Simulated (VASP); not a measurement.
# Zr2Ga (I4/mcm) in VASP: a series of runs, part 2 of 2

VASP 6.6.1. The steps go on from the part before.

## (3) Single point, r2SCAN

This run uses another cell than the first one, of 20.39 Å³/atom.

Contents of POSCAR:

```
Zr2Ga
1.0
   -3.3540000000      3.3540000000      2.7185000000
    3.3540000000     -3.3540000000      2.7185000000
    3.3540000000      3.3540000000     -2.7185000000
Zr Ga
4 2
Direct
    0.1543000000      0.6543000000      0.8086000000
    0.6543000000      0.8457000000      0.5000000000
    0.8457000000      0.3457000000      0.1914000000
    0.3457000000      0.1543000000      0.5000000000
    0.7500000000      0.7500000000      0.0000000000
    0.2500000000      0.2500000000      0.0000000000
```

Contents of INCAR.step1:

```
SYSTEM = Zr2Ga
PREC = Accurate
ENCUT = 550
ISMEAR = 0
SIGMA = 0.1
LREAL = .FALSE.
LASPH = .TRUE.
NELM = 120
NBANDS = 46
GGA = PE
ALGO = Normal
EDIFF = 1E-5
LWAVE = .TRUE.
LCHARG = .FALSE.
GGA_COMPAT = .FALSE.
```

Contents of INCAR.step2:

```
SYSTEM = Zr2Ga
PREC = Accurate
ENCUT = 550
EDIFF = 1E-6
ISMEAR = 0
SIGMA = 0.1
LREAL = .FALSE.
LASPH = .TRUE.
NELM = 120
ALGO = Normal
ISIF = 2
LWAVE = .FALSE.
LCHARG = .FALSE.
METAGGA = R2SCAN
LMIXTAU = .TRUE.
NBANDS = 46
ISTART = 1
GGA_COMPAT = .FALSE.
```

Contents of KPOINTS:

```
regular mesh
0
G
  4 4 4
  0 0 0
```

Potentials or basis: VASP PAW PBE potentials, release 64 (Zr_sv, Ga_d).

Started as:

```console
cat potpaw_PBE.64/Zr_sv/POTCAR potpaw_PBE.64/Ga_d/POTCAR > POTCAR
cp INCAR.step1 INCAR
mpirun -np 1 vasp_std > vasp.out
cp INCAR.step2 INCAR
mpirun -np 1 vasp_std > vasp.out
```

OUTCAR:

```text
SYSTEM = Zr2Ga
   PREC = Accurate
   ENCUT = 550
   EDIFF = 1E-6
   ISMEAR = 0
   LREAL = .FALSE.
   LASPH = .TRUE.
   NELM = 120
   ISIF = 2
   METAGGA = R2SCAN
   ISTART = 1

 ion  position               nearest neighbor table
   1  0.154  0.654  0.809-   5 2.88   6 2.88   5 2.88   6 2.88   3 2.93   3 3.27   3 3.27   4 3.42
                             2 3.42   2 3.42   4 3.42   4 3.59   2 3.59   2 3.59   4 3.59
   2  0.654  0.846  0.500-   6 2.88   5 2.88   5 2.88   6 2.88   4 2.93   4 3.27   4 3.27   3 3.42
                             1 3.42   1 3.42   3 3.42   1 3.59   3 3.59   1 3.59   3 3.59
   3  0.846  0.346  0.191-   5 2.88   6 2.88   5 2.88   6 2.88   1 2.93   1 3.27   1 3.27   2 3.42
                             4 3.42   4 3.42   2 3.42   2 3.59   4 3.59   4 3.59   2 3.59
[... 840 lines left out ...]
  Total        0.2950808      0.2950808     -0.8419686      0.0000000      0.0000000      0.0000000
  in kB        3.8648807      3.8648807    -11.0278551      0.0000000      0.0000000      0.0000000
  external PRESSURE =      -1.0993646 kB  Pullay stress =       0.0000000 kB

 VOLUME and BASIS-vectors are now :
 -----------------------------------------------------------------------------
  energy-cutoff  :      550.00
  volume of cell :      122.33
      direct lattice vectors                 reciprocal lattice vectors
    -3.354000000  3.354000000  2.718500000     0.000000000  0.149075730  0.183924959
     3.354000000 -3.354000000  2.718500000     0.149075730  0.000000000  0.183924959
     3.354000000  3.354000000 -2.718500000     0.149075730  0.149075730  0.000000000

 POSITION                                       TOTAL-FORCE (eV/Angst)
 -----------------------------------------------------------------------------------
      4.38904      1.03504      0.00000        -0.038058     -0.038058      0.000000
      2.31896      1.03504      2.71850         0.038058     -0.038058     -0.000000
     -1.03504      2.31896      2.71850         0.038058      0.038058     -0.000000
      1.03504      2.31896      0.00000        -0.038058      0.038058      0.000000
      0.00000      0.00000      4.07775        -0.000000     -0.000000     -0.000000
      0.00000      0.00000      1.35925        -0.000000     -0.000000     -0.000000
 -----------------------------------------------------------------------------------
    total drift:                               -0.000000      0.000000      0.000000

  FREE ENERGIE OF THE ION-ELECTRON SYSTEM (eV)
  ---------------------------------------------------
  free  energy   TOTEN  =      -117.1106560759 eV

  energy  without entropy=     -117.0844379538  energy(sigma->0) =     -117.09754701
```

OUTCAR.step1:

```text
SYSTEM = Zr2Ga
   PREC = Accurate
   ENCUT = 550
   ISMEAR = 0
   LREAL = .FALSE.
   LASPH = .TRUE.
[... 869 lines left out ...]
      1.03504      2.31896      0.00000        -0.038054      0.038054      0.000000
      0.00000      0.00000      4.07775        -0.000000     -0.000000      0.000000
      0.00000      0.00000      1.35925        -0.000000     -0.000000      0.000000
 -----------------------------------------------------------------------------------
    total drift:                               -0.000000      0.000000      0.000000

  FREE ENERGIE OF THE ION-ELECTRON SYSTEM (eV)
  ---------------------------------------------------
  free  energy   TOTEN  =       -42.7018454421 eV

  energy  without entropy=      -42.6743955433  energy(sigma->0) =      -42.68812049
```

OSZICAR.step1:

```text
N       E                     dE             d eps       ncg     rms          rms(c)
DAV:   1     0.104338656243E+04    0.10434E+04   -0.36224E+04  1282   0.233E+03
DAV:   2     0.106303252026E+03   -0.93708E+03   -0.90707E+03  1316   0.685E+02
DAV:   3    -0.289356362262E+02   -0.13524E+03   -0.13161E+03  1562   0.210E+02
DAV:   4    -0.440936004448E+02   -0.15158E+02   -0.14932E+02  1856   0.558E+01
DAV:   5    -0.451689857024E+02   -0.10754E+01   -0.10730E+01  2010   0.133E+01    0.216E+01
DAV:   6    -0.429387445603E+02    0.22302E+01   -0.64179E+00  1446   0.108E+01    0.759E+00
DAV:   7    -0.426969537973E+02    0.24179E+00   -0.19445E+00  1736   0.643E+00    0.185E+00
DAV:   8    -0.427007682482E+02   -0.38145E-02   -0.16078E-01  1714   0.189E+00    0.797E-01
DAV:   9    -0.427018514842E+02   -0.10832E-02   -0.24311E-02  1584   0.982E-01    0.257E-01
DAV:  10    -0.427018677958E+02   -0.16312E-04   -0.41199E-03  1784   0.339E-01    0.401E-02
DAV:  11    -0.427018482654E+02    0.19530E-04   -0.26988E-04  1784   0.969E-02    0.897E-03
DAV:  12    -0.427018454421E+02    0.28233E-05   -0.15514E-05  1088   0.201E-02
   1 F= -.42701845E+02 E0= -.42688120E+02  d E =-.274499E-01
```

Wall time 5.6 min (1 thread of Intel Xeon 8481C, shared host); peak memory 0.31 GiB.

Results:

```yaml
Free_energy: -117.1107 eV
Pressure: -0.1 GPa
Largest_force: 0.054 eV/Å
Band_gap_on_the_k_mesh: zero (bands 37 and 38 overlap by 0.70 eV)
```

Forces on the atoms (eV/Å):
```
Zr  -0.038 -0.038  0.000
Zr   0.038 -0.038  0.000
Zr   0.038  0.038  0.000
Zr  -0.038  0.038  0.000
Ga   0.000  0.000  0.000
Ga   0.000  0.000  0.000
```

Caveat: the k points lie up to 0.37 Å⁻¹ apart, too coarse for converged energies and pressures of a metal; the PAW data sets were made with another functional, which shifts forces and pressure a little.
